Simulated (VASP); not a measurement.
# Hf7SnO15 (a cell with a defect) in VASP: further runs

Hf7SnO15 (a cell with a defect) is run at these levels: PBE; tasks: single point.

All numbers are computed with VASP 6.6.1; they aren't measurements. Logs are shortened: lines on timing, memory, paths and dates and some standing lists are left out, and cuts for length are marked.

### 1 The cell of the first run

The cell holds a defect, 23 atoms: a = 7.471 Å, b = 6.784 Å, c = 7.336 Å, α = 63.75°, β = 65.72°, γ = 61.72°.

### 2 Single point, PBE

Contents of INCAR:

```
SYSTEM = Hf7SnO15
ALGO = Normal
EDIFF = 1E-6
ENCUT = 520
GGA = PE
GGA_COMPAT = .FALSE.
ISIF = 2
ISMEAR = -1
LASPH = .TRUE.
LCHARG = .FALSE.
LREAL = .FALSE.
LWAVE = .FALSE.
NBANDS = 104
NELECT = 172.0
NELM = 120
PREC = Accurate
SIGMA = 0.01
```

Contents of KPOINTS:

```
Automatic mesh
0
Gamma
  1 1 1
  0.25 0.25 0.25
```

Contents of POSCAR:

```
Hf7SnO15
1.0
   -0.8929106200      5.2124939800      5.2775973300
    4.2687115500      0.0000000000      5.2725637200
    5.1616221700      5.2124939800     -0.0050336100
Hf Sn O
7 1 15
Direct
    0.4440199898      0.2618379014      0.0120653331
    0.9704464561      0.7510245126      0.4975005630
    0.0063168329      0.7845784364      0.9449479588
    0.5176179091      0.2869765945      0.4345341737
    0.0449393295      0.2396658366      0.4923067586
    0.5524831612      0.7307971507      1.0042890924
    0.9874046828      0.2242003794      0.0496867787
    0.4702576046      0.7083640629      0.5610162962
    0.1364658451      0.8469833693      0.6026617232
    0.6302690823      0.3451543183      0.1079865425
    0.1078738421      0.4179725479      0.1360044252
    0.7892083238      0.5700558168      0.5434192105
    0.3722353901      0.6773403278      0.8799926269
    0.8499173970      0.1508724161      0.4108806059
    0.4090942145      0.0662995764      0.4075158413
    0.8826716374      0.5978894109      0.8587262491
    0.3001823894      0.0316633887      0.0500656890
    0.0356708493      0.1347779816      0.7982094423
    0.5409003259      0.6172581718      0.3045841998
    0.2053059323      0.4736619510      0.4384246912
    0.6925300173      0.9695476288      0.9538329392
    0.4554152937      0.3681378822      0.7018779374
    0.9530981180      0.8899884911      0.1911376400
```

Potentials or basis: VASP PAW PBE potentials, release 64 (Hf_pv, Sn_d, O).

Command:

```sh
$ cat potpaw_PBE.64/Hf_pv/POTCAR potpaw_PBE.64/Sn_d/POTCAR potpaw_PBE.64/O/POTCAR > POTCAR
$ mpirun -np 1 vasp_std > vasp.out
```

OUTCAR:

```text
SYSTEM = Hf7SnO15
   EDIFF = 1E-6
   ENCUT = 520
   GGA = PE
   ISIF = 2
   ISMEAR = -1
   LASPH = .TRUE.
   LREAL = .FALSE.
   NELECT = 172.0
   NELM = 120
   PREC = Accurate

 ion  position               nearest neighbor table
   1  0.444  0.262  0.012-  22 2.04  21 2.04  17 2.15  10 2.16  11 2.17  13 2.40  15 2.56   6 3.32
                             8 3.37   7 3.43   4 3.45   3 3.51   5 3.56   6 3.61
   2  0.970  0.751  0.498-  20 1.94  23 2.05  12 2.07   9 2.13  14 2.28  16 2.30   5 3.26   7 3.44
                             3 3.51   5 3.59   4 3.61   8 3.71   6 3.74   4 3.79   8 3.81   3 3.86
   3  0.006  0.785  0.945-  23 2.05  21 2.06  11 2.17   9 2.21  18 2.21  16 2.27  13 2.36   7 3.32
                             5 3.41   6 3.41   8 3.43   1 3.51   2 3.51   7 3.59   2 3.86
   4  0.518  0.287  0.435-  20 2.06  19 2.07  22 2.08  10 2.10  15 2.12  14 2.16   8 3.21   6 3.28
                             1 3.45   7 3.46   5 3.53   2 3.61   8 3.77   2 3.79
   5  0.045  0.240  0.492-  18 2.01  14 2.17  12 2.22  20 2.23   9 2.25  11 2.29  15 2.32   2 3.26
                             3 3.41   8 3.49   7 3.50   4 3.53   1 3.56   2 3.59
   6  0.552  0.731  0.004-  19 1.96  17 2.07  13 2.13  21 2.15  16 2.15  10 2.22   4 3.28   1 3.32
                             3 3.41   7 3.43   1 3.61   8 3.63   2 3.74   8 3.82
   7  0.987  0.224  0.050-  18 2.03  17 2.07  23 2.13  16 2.21  11 2.29  10 2.30  14 2.32   3 3.32
                             1 3.43   6 3.43   2 3.44   4 3.46   5 3.50   3 3.59
   8  0.470  0.708  0.561-  19 2.03  12 2.08  15 2.08  13 2.09  22 2.11   9 2.15   4 3.21   1 3.37
                             3 3.43   5 3.49   6 3.63   2 3.71   4 3.77   2 3.81   6 3.82
   9  0.136  0.847  0.603-   2 2.13   8 2.15   3 2.21   5 2.25
  10  0.630  0.345  0.108-   4 2.10   1 2.16   6 2.22   7 2.30
  11  0.108  0.418  0.136-   1 2.17   3 2.17   5 2.29   7 2.29
  12  0.789  0.570  0.543-   2 2.07   8 2.08   5 2.22
  13  0.372  0.677  0.880-   8 2.09   6 2.13   3 2.36   1 2.40
  14  0.850  0.151  0.411-   4 2.16   5 2.17   2 2.28   7 2.32
  15  0.409  0.066  0.408-   8 2.08   4 2.12   5 2.32   1 2.56
  16  0.883  0.598  0.859-   6 2.15   7 2.21   3 2.27   2 2.30
  17  0.300  0.032  0.050-   6 2.07   7 2.07   1 2.15
  18  0.036  0.135  0.798-   5 2.01   7 2.03   3 2.21
  19  0.541  0.617  0.305-   6 1.96   8 2.03   4 2.07
  20  0.205  0.474  0.438-   2 1.94   4 2.06   5 2.23
  21  0.693  0.970  0.954-   1 2.04   3 2.06   6 2.15
  22  0.455  0.368  0.702-   1 2.04   4 2.08   8 2.11
  23  0.953  0.890  0.191-   2 2.05   3 2.05   7 2.13

  LATTYP: Found a base centered monoclinic cell.
 ALAT       =    10.3232492488
 B/A-ratio  =     1.0098552993
 C/A-ratio  =     0.6571515129
 COS(beta)  =    -0.6284796796

  Lattice vectors:

 A1 = (  -5.1616221700,   5.2124939800,   0.0050336100)
 A2 = (  -5.1616221700,  -5.2124939800,   0.0050336100)
 A3 = (   4.2687115500,   0.0000000000,   5.2725637200)

Analysis of symmetry for initial positions (statically):
=====================================================================
 Subroutine PRICEL returns:
 Original cell was already a primitive cell.

 Routine SETGRP: Setting up the symmetry group for a
[... 163 lines left out ...]
   LORBIT       =      0    0 simple, 1 ext, 2 COOP (PROOUT), +10 PAW based schemes
   GGA     = PE    functional components
   LHFCALC =     F    Hartree Fock is set to
   AEXX    =    0.0000 exact exchange contribution
   IVDW    =     0    specifies the selected vdW correction
   LEPSILON=     F    determine dielectric tensor
   LRPA    =     F    only Hartree local field effects (RPA)
 non-spin polarized calculation
  energy-cutoff  :      520.00
  volume of cell :      283.94
 maximum number of plane-waves:      7636
 NGX is ok and might be reduce to    56
   NGX = 27   NGY = 25   NGZ = 27

 number of electron     172.0000000 magnetization

 Free energy of the ion-electron system (eV)
  ---------------------------------------------------
  ext. energy  EPLUGINS =         0.00000000
  ---------------------------------------------------
  free energy    TOTEN  =      -231.97362919 eV

  energy without entropy =     -231.97362919  energy(sigma->0) =     -231.97362919

 E-fermi :   3.2497     XC(G=0): -11.0152

 val. band max:        2.9799720127   @ k =  -0.0000  -0.2500  -0.0000
 cond. band min:       6.2806121616   @ k =   0.2500   0.2500   0.2500
 fundamental gap:      3.3006401489
 Fermi energy:         3.2497200077

 k-point     1 :       0.2500    0.2500    0.2500
  band No.  band energies     occupation
      1     -26.5725      2.00000
      2     -26.5590      2.00000
      3     -26.5358      2.00000
      4     -26.4705      2.00000
      5     -26.3659      2.00000
      6     -26.2911      2.00000
[... 90 lines left out ...]
     97       8.7978      0.00000
     98       8.9268      0.00000

 k-point     2 :      -0.0000   -0.2500   -0.0000
  band No.  band energies     occupation
      1     -26.5723      2.00000
      2     -26.5598      2.00000
      3     -26.5385      2.00000
      4     -26.4772      2.00000
      5     -26.3744      2.00000
      6     -26.2785      2.00000
[... 90 lines left out ...]
     97       8.8271      0.00000
     98       8.9945      0.00000
 [bands above 98 left out]

------------------------ aborting loop because EDIFF is reached ----------------------------------------

  FORCE on cell =-STRESS in cart. coord.  units (eV):
  Direction    XX          YY          ZZ          XY          YZ          ZX
  --------------------------------------------------------------------------------------
  -------------------------------------------------------------------------------------
  Total      -18.7726947    -19.6407081    -23.9123600      0.6039813     -3.3555897      1.0020046
  in kB     -105.9280157   -110.8259241   -134.9294219      3.4080636    -18.9344664      5.6539758
  external PRESSURE =    -117.2277872 kB  Pullay stress =       0.0000000 kB

 VOLUME and BASIS-vectors are now :
 -----------------------------------------------------------------------------
  energy-cutoff  :      520.00
  volume of cell :      283.94
      direct lattice vectors                 reciprocal lattice vectors
    -0.892910620  5.212493980  5.277597330    -0.096792351  0.095923372  0.078363895
     4.268711550  0.000000000  5.272563720     0.096977163 -0.095923372  0.111147536
     5.161622170  5.212493980 -0.005033610     0.096792351  0.095923372 -0.078363895

 POSITION                                       TOTAL-FORCE (eV/Angst)
 -----------------------------------------------------------------------------------
      0.78352      2.37734      3.72385        -0.115801     -0.140607      0.079616
      4.90730      7.65167      9.07895        -0.093736      0.018809      0.064077
      8.22096      4.95846      4.16532         0.090644      0.045389      0.138146
      3.00573      4.96309      4.24269         0.056011     -0.087963      0.167966
      3.52404      2.80039      1.49835         0.096110      0.194529      0.123515
      2.64838      2.90217      6.76894         0.078288      0.124100      0.056817
[... 15 lines left out ...]
      4.78766      6.03238      4.34100        -0.140349      0.048670     -0.185345
      3.93465      5.96432      9.72163        -0.101638      0.084035      0.023796
 -----------------------------------------------------------------------------------
    total drift:                                0.000562      0.000375     -0.001208

  FREE ENERGIE OF THE ION-ELECTRON SYSTEM (eV)
  ---------------------------------------------------
  free  energy   TOTEN  =      -231.9736291914 eV

  energy  without entropy=     -231.9736291914  energy(sigma->0) =     -231.97362919
```

stdout:

```text
POSCAR found type information on POSCAR HfSnO
 POSCAR found :  3 types and      23 ions
 scaLAPACK will be used
 -----------------------------------------------------------------------------
|                                                                             |
|                                                                             |
|     You have a (more or less) 'large supercell' and for larger cells it     |
|     might be more efficient to use real-space projection operators.         |
|     Therefore, try LREAL= Auto in the INCAR file.                           |
|     Mind: For very accurate calculation, you might also keep the            |
|     reciprocal projection scheme (i.e. LREAL=.FALSE.).                      |
|                                                                             |
 -----------------------------------------------------------------------------

 LDA part: xc-table for (Slater+PW92), standard interpolation
 POSCAR, INCAR and KPOINTS ok, starting setup
 FFT: planning ... GRIDC
 FFT: planning ... GRID_SOFT
 FFT: planning ... GRID
 WAVECAR not read
 entering main loop
 the old and the new charge density differ
 old charge density:   174.00000 new  172.00000
    0.133E+02
```

It took 2.5 min on 1 thread of Intel Xeon 8481C, shared host; peak memory 0.41 GiB.

What came out:

```
Free energy   : -231.9736 eV
Largest force : 0.250 eV/Å
```

Forces on the atoms (eV/Å):
```
Hf  -0.116 -0.141  0.080
Hf  -0.094  0.019  0.064
Hf   0.091  0.045  0.138
Hf   0.056 -0.088  0.168
Hf   0.096  0.195  0.124
Hf   0.078  0.124  0.057
Hf  -0.064 -0.056 -0.107
Sn  -0.007  0.024  0.078
O    0.128 -0.143 -0.090
O    0.087 -0.007 -0.098
O   -0.044  0.025 -0.088
O   -0.079  0.133  0.050
O    0.087  0.074 -0.064
O   -0.036 -0.030  0.006
O    0.104 -0.044  0.095
O    0.008 -0.002  0.043
O    0.048  0.076  0.058
O    0.031 -0.096 -0.012
O   -0.102 -0.114 -0.110
O    0.006 -0.086 -0.130
O   -0.035 -0.042 -0.101
O   -0.140  0.049 -0.185
O   -0.102  0.084  0.024
```

Levels at points of the mesh, in eV from the Fermi level:
```tsv
k point	band 83	band 84	band 85	band 86	band 87	band 88	band 89	band 90
(0.25, 0.25, 0.25)	-0.82	-0.72	-0.56	-0.28	3.03	3.92	4.37	4.63
```

Caveat: the k points lie up to 0.55 Å⁻¹ apart; the cell carries a net charge on a neutralising background, which shifts energy and pressure; the cell is charged against a uniform background, so pressure and absolute levels hang on convention; spin-orbit coupling is left out, which moves the levels of the heavy elements.

### 3 Single point, PBE

Contents of INCAR:

```
SYSTEM = Hf7SnO15
PREC = Accurate ; ENCUT = 520
EDIFF = 1E-6 ; ISMEAR = -1
SIGMA = 0.01 ; LREAL = .FALSE.
LASPH = .TRUE. ; NELM = 120
ALGO = Normal ; ISIF = 2
LWAVE = .FALSE. ; LCHARG = .FALSE.
GGA = PE ; NBANDS = 104
NELECT = 172.0 ; GGA_COMPAT = .FALSE.
```

KPOINTS is that of step 2.

Contents of POSCAR:

```
Hf7SnO15
1.0
   -0.8929106200      5.2124939800      5.2775973300
    4.2687115500      0.0000000000      5.2725637200
    5.1616221700      5.2124939800     -0.0050336100
Hf Sn O
7 1 15
Direct
    0.4432164440      0.2620031689      0.0111896444
    0.9650831261      0.7696674721      0.5063800601
    0.0047932535      0.7788435311      0.9567700633
    0.5199368624      0.2849150009      0.4332663487
    0.0741119465      0.2184986823      0.4835965154
    0.5583787776      0.7343977380      0.9792604084
    0.9881380359      0.2245254164      0.0513000950
    0.4621780965      0.7189838623      0.5586677828
    0.1383412352      0.8496407364      0.6037923797
    0.6285704618      0.3495602493      0.1065793561
    0.1064631040      0.4112210824      0.1499427557
    0.6631587494      0.7872981739      0.6253233142
    0.3486311489      0.6662274889      0.8935352737
    0.8596345344      0.1594158849      0.4021635656
    0.3986024380      0.0796346739      0.3784668528
    0.9031685106      0.5833489800      0.8726119576
    0.3023138806      0.0379955917      0.0272383466
    0.0090712766      0.1490360079      0.7989083616
    0.5410275954      0.6200391581      0.3011283892
    0.1880054711      0.4626927451      0.4682828648
    0.6912037935      0.9668020238      0.9546966205
    0.4857875009      0.3702110756      0.6888304504
    0.9506343810      0.8779592519      0.2045391353
```

Potentials or basis: VASP PAW PBE potentials, release 64 (Hf_pv, Sn_d, O).

Command:

```sh
$ cat potpaw_PBE.64/Hf_pv/POTCAR potpaw_PBE.64/Sn_d/POTCAR potpaw_PBE.64/O/POTCAR > POTCAR
$ mpirun -np 1 vasp_std > vasp.out
```

OUTCAR:

```text
SYSTEM = Hf7SnO15
   PREC = Accurate
   ENCUT = 520
   EDIFF = 1E-6
   ISMEAR = -1
   LREAL = .FALSE.
   LASPH = .TRUE.
   NELM = 120
   ISIF = 2
   GGA = PE
   NELECT = 172.0

 ion  position               nearest neighbor table
   1  0.443  0.262  0.011-  21 2.05  22 2.07  17 2.17  10 2.17  11 2.19  13 2.31  15 2.37   6 3.36
                             8 3.40   7 3.41   5 3.42   4 3.45   3 3.48   6 3.58
   2  0.965  0.770  0.506-  20 2.01  12 2.02  23 2.03   9 2.06  14 2.22  16 2.36   7 3.41   5 3.43
                             3 3.47   5 3.50   4 3.52   6 3.55   8 3.73   8 3.78
   3  0.005  0.779  0.957-  23 2.03  21 2.07  11 2.18  16 2.19  13 2.21  18 2.26   9 2.27   7 3.33
                             6 3.42   8 3.45   2 3.47   5 3.47   1 3.48   7 3.56
   4  0.520  0.285  0.433-  22 2.08  19 2.10  10 2.10  20 2.14  14 2.21  15 2.22  12 2.85   8 3.25
[... 449 lines left out ...]

 VOLUME and BASIS-vectors are now :
 -----------------------------------------------------------------------------
  energy-cutoff  :      520.00
  volume of cell :      283.94
      direct lattice vectors                 reciprocal lattice vectors
    -0.892910620  5.212493980  5.277597330    -0.096792351  0.095923372  0.078363895
     4.268711550  0.000000000  5.272563720     0.096977163 -0.095923372  0.111147536
     5.161622170  5.212493980 -0.005033610     0.096792351  0.095923372 -0.078363895

 POSITION                                       TOTAL-FORCE (eV/Angst)
 -----------------------------------------------------------------------------------
      0.78042      2.36859      3.72049        -0.096527     -0.045041      0.134803
      5.03750      7.66999      9.14889        -0.071330      0.041277      0.040370
      8.25886      5.01214      4.12698         0.069781      0.021158      0.072207
      2.98832      4.96857      4.24407        -0.031250     -0.062475      0.170846
      3.36267      2.90705      1.54075        -0.094351      0.185011     -0.026862
      7.69092      8.01494      6.81413         0.080121      0.151253     -0.007402
[... 15 lines left out ...]
      4.70204      6.12269      4.51228        -0.126336      0.075565     -0.171365
      3.95468      6.02133      9.64513        -0.081893      0.103013     -0.031179
 -----------------------------------------------------------------------------------
    total drift:                               -0.001229      0.000528     -0.000013

  FREE ENERGIE OF THE ION-ELECTRON SYSTEM (eV)
  ---------------------------------------------------
  free  energy   TOTEN  =      -232.2894762851 eV

  energy  without entropy=     -232.2894762851  energy(sigma->0) =     -232.28947629
```

Run time: 3.4 min. Hardware: 1 thread of Intel Xeon (Emerald Rapids), shared host; peak memory 0.42 GiB.

What came out:

| Item | Value |
| --- | --- |
| Free energy | -232.2895 eV |
| Largest force | 0.674 eV/Å |

Forces in eV/Å, atoms in the order of the input:
```
Hf  -0.097 -0.045  0.135
Hf  -0.071  0.041  0.040
Hf   0.070  0.021  0.072
Hf  -0.031 -0.062  0.171
Hf  -0.094  0.185 -0.027
Hf   0.080  0.151 -0.007
Hf  -0.020 -0.133 -0.075
Sn  -0.061 -0.010  0.061
O    0.180 -0.127 -0.116
O    0.068 -0.008 -0.090
O   -0.070  0.047 -0.036
O    0.454 -0.065  0.493
O    0.061  0.093 -0.086
O   -0.064 -0.014 -0.033
O    0.076 -0.163  0.038
O   -0.017  0.007  0.023
O    0.022  0.056  0.041
O   -0.121  0.000  0.005
O   -0.116 -0.026 -0.173
O    0.010 -0.052 -0.094
O   -0.049 -0.074 -0.140
O   -0.126  0.076 -0.171
O   -0.082  0.103 -0.031
```

Caveat: the k points lie up to 0.55 Å⁻¹ apart; the cell carries a net charge on a neutralising background, which shifts energy and pressure; the cell is charged against a uniform background, so pressure and absolute levels hang on convention; spin-orbit coupling is left out, which moves the levels of the heavy elements.
